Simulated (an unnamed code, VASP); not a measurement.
# Cross-check of CuH5C4N2OF2 (P2_1/c) between VASP and the unnamed code, part 2 of 2

One calculation is typed for both programs; each brings its own data sets. How far apart do they land? Of the first pair: The structure shown is the start of the unnamed-code relaxation below; VASP solves that cell, so the two are compared at the walk's first step.

VASP 6.6.1 and the unnamed code.

So far: Set-up; the unnamed code: relaxation, PBE with D4.

## Step 3: VASP: single point, PBE with D4, start cell, pair 1

Level of this step: PBE with D4, no spin polarisation; plane waves and PAW (Cu, H, C, N, O, F) (VASP).

The same cell, functional, mesh and smearing now go to VASP, with its own data sets.

Lines of VASP's logs that name or quote its potential files are left out.

Contents of INCAR:

```
SYSTEM = CuH5C4N2OF2
PREC = Accurate
ENCUT = 520
EDIFF = 1E-06
NELM = 120
ISMEAR = -1
SIGMA = 0.025
LREAL = Auto
ALGO = Normal
GGA = PE
IVDW = 13
NBANDS = 336
LASPH = .TRUE.
LORBIT = 11
LWAVE = .FALSE.
LCHARG = .FALSE.
ISIF = 2
GGA_COMPAT = .FALSE.
KPAR = 4
```

Contents of POSCAR:

```
CuH5C4N2OF2
1.0
   15.6595900000     -0.0002000000     -0.2002200000
   -0.0001000000      7.2969500000      0.0003300000
   -4.3727300000      0.0004500000      9.0670100000
Cu H C N O F
8 40 32 16 8 16
Direct
    0.0603110451      0.0974106331      0.9145400007
    0.4395290715      0.5987740737      0.5853974921
    0.4397115096      0.9027126994      0.0855785031
    0.0603175776      0.4019659550      0.4146399019
    0.5603509076      0.0987673694      0.9144757605
    0.9395890417      0.5971980640      0.5855654116
    0.9395873253      0.9018904184      0.0858415895
    0.5601999046      0.4025826513      0.4145832389
    0.1286362707      0.1452693537      0.2278157425
    0.3711214331      0.6463045199      0.2721285907
    0.3714107080      0.8554158696      0.7721157873
    0.1287504628      0.3542710545      0.7279534828
    0.2861006857      0.1358591957      0.4432484629
    0.2137705669      0.6353363096      0.0565998584
    0.2140528805      0.8655249559      0.5566302502
    0.2860820516      0.3654859427      0.9434817804
    0.4223945433      0.0617801010      0.3959355342
    0.0775614913      0.5602160873      0.1038539155
    0.0776883440      0.9392340312      0.6039416316
    0.4222785033      0.4408391401      0.8962053781
    0.4403484983      0.0122771334      0.6720917397
    0.0595906171      0.5110134137      0.8279755508
    0.0595539293      0.9884628845      0.3281454079
    0.4403705536      0.4891373239      0.1721746835
    0.4656293483      0.2200635280      0.6679220258
    0.0341998661      0.7187567987      0.8320394824
    0.0341474406      0.7806764846      0.3323454344
    0.4656979613      0.2813665340      0.1680211222
    0.6286100562      0.1464342164      0.2279265140
    0.8712703110      0.6450300213      0.2720889115
[... 84 atom lines left out ...]
    0.5204101766      0.8544234795      0.9303854927
    0.9797520371      0.3530296332      0.5697081456
    0.5894979491      0.3501468926      0.9189593627
    0.9100813111      0.8483846603      0.5812651043
    0.9104009104      0.6506068390      0.0811255055
    0.5895190180      0.1512726973      0.4190999655
```

Contents of KPOINTS:

```
Automatic mesh
0
Gamma
1 2 2
0 0 0
```

PAW data sets: Cu, H, C, N, O and F (PBE family, release 64).

Command:

```
> mpirun -np 16 vasp_std
```

Numbers of over 12 decimals in the logs are rounded to 6 here.

Log:

```text
[banner, memory and clock lines left out]
running   16 mpi-ranks, on    1 nodes
[...]
|                                                                             |
|           W    W    AA    RRRRR   N    N  II  N    N   GGGG   !!!           |
|           W    W   A  A   R    R  NN   N  II  NN   N  G    G  !!!           |
|           W    W  A    A  R    R  N N  N  II  N N  N  G       !!!           |
|           W WW W  AAAAAA  RRRRR   N  N N  II  N  N N  G  GGG   !            |
|           WW  WW  A    A  R   R   N   NN  II  N   NN  G    G                |
|           W    W  A    A  R    R  N    N  II  N    N   GGGG   !!!           |
|                                                                             |
|     For optimal performance we recommend to set                             |
|       NCORE = 2 up to number-of-cores-per-socket                            |
|     NCORE specifies how many cores store one orbital (NPAR=cpu/NCORE).      |
|     This setting can greatly improve the performance of VASP for DFT.       |
|     The default, NCORE=1 might be grossly inefficient on modern             |
|     multi-core architectures or massively parallel machines. Do your        |
|     Unfortunately you need to use the default for GW and RPA                |
|     calculations (for HF NCORE is supported but not extensively tested      |
|     yet).                                                                   |
|                                                                             |

 LDA part: xc-table for (Slater+PW92), standard interpolation
 POSCAR, INCAR and KPOINTS ok, starting setup
[...]
entering main loop
       N       E                     dE             d eps       ncg     rms          rms(c)
DAV:   1     0.662063591595E+04    0.66206E+04   -0.21221E+05  2696   0.157E+03
DAV:   2     0.417414709471E+03   -0.62032E+04   -0.55658E+04  3000   0.456E+02
DAV:   3    -0.714893679292E+03   -0.11323E+04   -0.10595E+04  2880   0.210E+02
DAV:   4    -0.832963472816E+03   -0.11807E+03   -0.11226E+03  4144   0.718E+01
[...]
DAV:  46    -0.713012165570E+03    0.11264E-05   -0.46823E-07  1536   0.559E-03    0.566E-02
DAV:  47    -0.713012164297E+03    0.12739E-05   -0.37027E-07  1560   0.335E-03    0.343E-02
DAV:  48    -0.713012163535E+03    0.76165E-06   -0.25820E-07  1560   0.355E-03
   1 F= -.72521064E+03 E0= -.72516493E+03  d E =-.914257E-01
```

OUTCAR, selected parts (step 3):

```text
  FREE ENERGIE OF THE ION-ELECTRON SYSTEM (eV)
  ---------------------------------------------------
  free  energy   TOTEN  =      -725.2106385056 eV

  energy  without entropy=     -725.1192127772  energy(sigma->0) =     -725.16492564
```

This run has no spin polarisation, so a moment on Cu, if there is one, isn't seen. The gap is under twice the smearing width, so the edge states are partly filled and the run can't tell a small gap from a semimetal.

## Step 4: Comparison

Known differences besides the potentials themselves: the data sets hold 560 valence electrons in the unnamed code (on its default PAW (the set named soft_2) files) and 496 in VASP; the cutoff is 420 eV in the unnamed code and 520 eV in VASP (PREC = Accurate, projectors in real space). Total energies have different zeros and are not compared.

Forces on 10 of the 120 atoms, those with the largest forces and the largest differences (eV/Å; atoms numbered as in POSCAR):

```
atom         unnamed x, y, z            VASP x, y, z
 H24   -0.016, 1.049, -0.608   -0.040, 1.151, -0.647
 H41  -0.018, -1.051, -0.610  -0.042, -1.153, -0.649
 H42    0.015, -1.051, 0.613    0.038, -1.153, 0.651
 N86   -2.276, -0.576, 0.176   -2.325, -0.596, 0.185
 N87    -2.281, 0.565, 0.184    -2.329, 0.585, 0.199
 N88    2.278, 0.576, -0.187    2.327, 0.597, -0.203
 N93   2.277, -0.574, -0.179   2.328, -0.595, -0.194
 N94   -2.283, -0.564, 0.185   -2.333, -0.585, 0.199
 N95    -2.274, 0.580, 0.176    -2.323, 0.600, 0.187
 N96    2.277, 0.567, -0.186    2.325, 0.586, -0.198
```

The forces differ by 41 meV/Å r.m.s., which is 5.0 % of the r.m.s. force of 0.817 eV/Å (both taken over all components). VASP's last cycles still show a density residual of 3e-03, so its state may not be settled.

## Step 5: unnamed code: relaxation, PBE with D4

This run makes the geometry at which the two programs are then compared.

The structure compared here is the end of the unnamed-code relaxation.

This is the run of step 2 again, met here at its other cell.

## Step 6: VASP: single point, PBE with D4, relaxed atoms in a fixed cell, pair 2

The same cell, functional, mesh and smearing now go to VASP, with its own data sets.

Changes to INCAR since step 3:

```diff
@@ -2,3 +2,3 @@
 PREC = Accurate
-ENCUT = 520
+ENCUT = 600
 EDIFF = 1E-06
```

Contents of POSCAR:

```
CuH5C4N2OF2
1.0
   15.6595900000     -0.0002000000     -0.2002200000
   -0.0001000000      7.2969500000      0.0003300000
   -4.3727300000      0.0004500000      9.0670100000
Cu H C N O F
8 40 32 16 8 16
Direct
    0.0601900000      0.0972300000      0.9207000000
    0.4395400000      0.5987600000      0.5794000000
    0.4396000000      0.9022200000      0.0794500000
    0.0602700000      0.4025600000      0.4207600000
    0.5603700000      0.0986300000      0.9207000000
    0.9396900000      0.5973500000      0.5793900000
    0.9396700000      0.9024300000      0.0794500000
    0.5603100000      0.4023400000      0.4207200000
    0.1357800000      0.1544000000      0.2493200000
    0.3638800000      0.6570100000      0.2509100000
    0.3640000000      0.8438900000      0.7509600000
    0.1359000000      0.3454600000      0.7494000000
    0.3017400000      0.1473000000      0.4631600000
    0.1979700000      0.6491100000      0.0369900000
    0.1980800000      0.8510400000      0.5370900000
    0.3018400000      0.3533200000      0.9632900000
    0.4375800000      0.0644200000      0.4032900000
    0.0622000000      0.5653400000      0.0968000000
    0.0622200000      0.9342000000      0.5968800000
    0.4376100000      0.4368100000      0.9034000000
    0.4341200000      0.0144400000      0.6724500000
    0.0659100000      0.5133600000      0.8276200000
    0.0659200000      0.9864800000      0.3276700000
    0.4340800000      0.4865200000      0.1724800000
    0.4665800000      0.2224900000      0.6693400000
    0.0334000000      0.7214200000      0.8307000000
    0.0334100000      0.7784300000      0.3307800000
    0.4665800000      0.2784800000      0.1693700000
    0.6359900000      0.1567900000      0.2491900000
    0.8640800000      0.6546300000      0.2507400000
[... 84 atom lines left out ...]
    0.5143000000      0.8404600000      0.9363600000
    0.9857100000      0.3395300000      0.5639100000
    0.5964500000      0.3600000000      0.9248700000
    0.9033000000      0.8588200000      0.5752300000
    0.9034800000      0.6409200000      0.0752000000
    0.5965100000      0.1409700000      0.4248900000
```

KPOINTS is that of step 3.

Command:

```
> mpirun -np 16 vasp_std
```

Log:

```text
[banner, memory and clock lines left out]
running   16 mpi-ranks, on    1 nodes
[...]
[... a notice as in an earlier step ...]

 LDA part: xc-table for (Slater+PW92), standard interpolation
 POSCAR, INCAR and KPOINTS ok, starting setup
[...]
entering main loop
       N       E                     dE             d eps       ncg     rms          rms(c)
DAV:   1     0.691016387248E+04    0.69102E+04   -0.22996E+05  2688   0.176E+03
DAV:   2     0.510707811940E+03   -0.63995E+04   -0.57406E+04  2992   0.486E+02
DAV:   3    -0.687786813937E+03   -0.11985E+04   -0.11139E+04  2840   0.220E+02
DAV:   4    -0.823500085098E+03   -0.13571E+03   -0.12822E+03  4152   0.773E+01
[...]
DAV:  35    -0.718355693721E+03    0.42779E-05   -0.76089E-06  2208   0.129E-02    0.241E-02
DAV:  36    -0.718355691727E+03    0.19940E-05   -0.29448E-06  1776   0.914E-03    0.282E-02
DAV:  37    -0.718355691010E+03    0.71685E-06   -0.17051E-06  1592   0.608E-03
   1 F= -.73055302E+03 E0= -.73050533E+03  d E =-.953847E-01
```

Parts of OUTCAR (step 6):

```text
  FREE ENERGIE OF THE ION-ELECTRON SYSTEM (eV)
  ---------------------------------------------------
  free  energy   TOTEN  =      -730.5530203691 eV

  energy  without entropy=     -730.4576356952  energy(sigma->0) =     -730.50532803
```

The k-mesh is coarse for a metal.

The run ends at a pressure of 3.21 GPa, with forces up to 0.087 eV/Å.

## Step 7: Side by side

What differs besides the data sets and the points named for the pairs above, as far as they apply: the data sets hold 560 valence electrons in the unnamed code (on its default PAW (the set named soft_2) files) and 496 in VASP; the cutoff is 420 eV in the unnamed code and 600 eV in VASP (PREC = Accurate, projectors in real space). Total energies have different zeros and are not compared.

The two programs side by side:

```
      quantity  unnamed  VASP  difference
pressure (GPa)    3.24  3.21       +0.03
```

Forces on 7 of the 120 atoms, those with the largest forces and the largest differences (eV/Å; atoms numbered as in POSCAR):

```
atom        unnamed x, y, z            VASP x, y, z
 H23   -0.007, 0.003, 0.012     0.015, 0.072, 0.039
 C59   0.011, 0.000, -0.008  -0.035, -0.007, -0.074
 C60  -0.008, -0.016, 0.006    0.037, -0.023, 0.076
 C73   -0.009, 0.003, 0.008     0.039, 0.009, 0.076
 C74   0.009, 0.014, -0.005   -0.037, 0.020, -0.071
 C75  0.008, -0.014, -0.006  -0.036, -0.021, -0.072
 C76  -0.010, -0.003, 0.007    0.035, -0.009, 0.074
```

The forces differ by 30 meV/Å r.m.s., which is 100.6 % of the r.m.s. force of 0.029 eV/Å (both taken over all components). VASP's last cycles still show a density residual of 3e-03, so its state may not be settled.

## Step 8: What came out

* r.m.s. force difference (single point, PBE with D4, start cell, pair 1): 5.0 % of the r.m.s. force
* r.m.s. force difference (single point, PBE with D4, relaxed atoms in a fixed cell, pair 2): 30 meV/Å

The r.m.s. force difference is 30 meV/Å (single point, PBE with D4, relaxed atoms in a fixed cell, pair 2), beyond the 12 meV/Å picked in this series as the mark of a large difference. The data sets hold unlike numbers of valence electrons (560 in the unnamed code and 496 in VASP), so part of the differences may come from the potentials. What causes the difference of the single point, PBE with D4, start cell, pair 1 pair stays open here. What causes the difference of the single point, PBE with D4, relaxed atoms in a fixed cell, pair 2 pair stays open here. How closely two codes agree says nothing of how well the functional describes the real material.

[Lines on the potential files, build, host, timing and source positions are cut from VASP's logs without a mark.]

[Logs are printed without paths, hosts, clocks, repeated set-up lines and the standing remarks that a program may print on its own settings, such as how far it seeks lower states.]

[Hosts, paths, dates, database ids (printed as entryN), source tags and the programs' standing remarks are cut or masked in the printed files.]

[VASP runs that did not converge can be left out without a line of their own.]
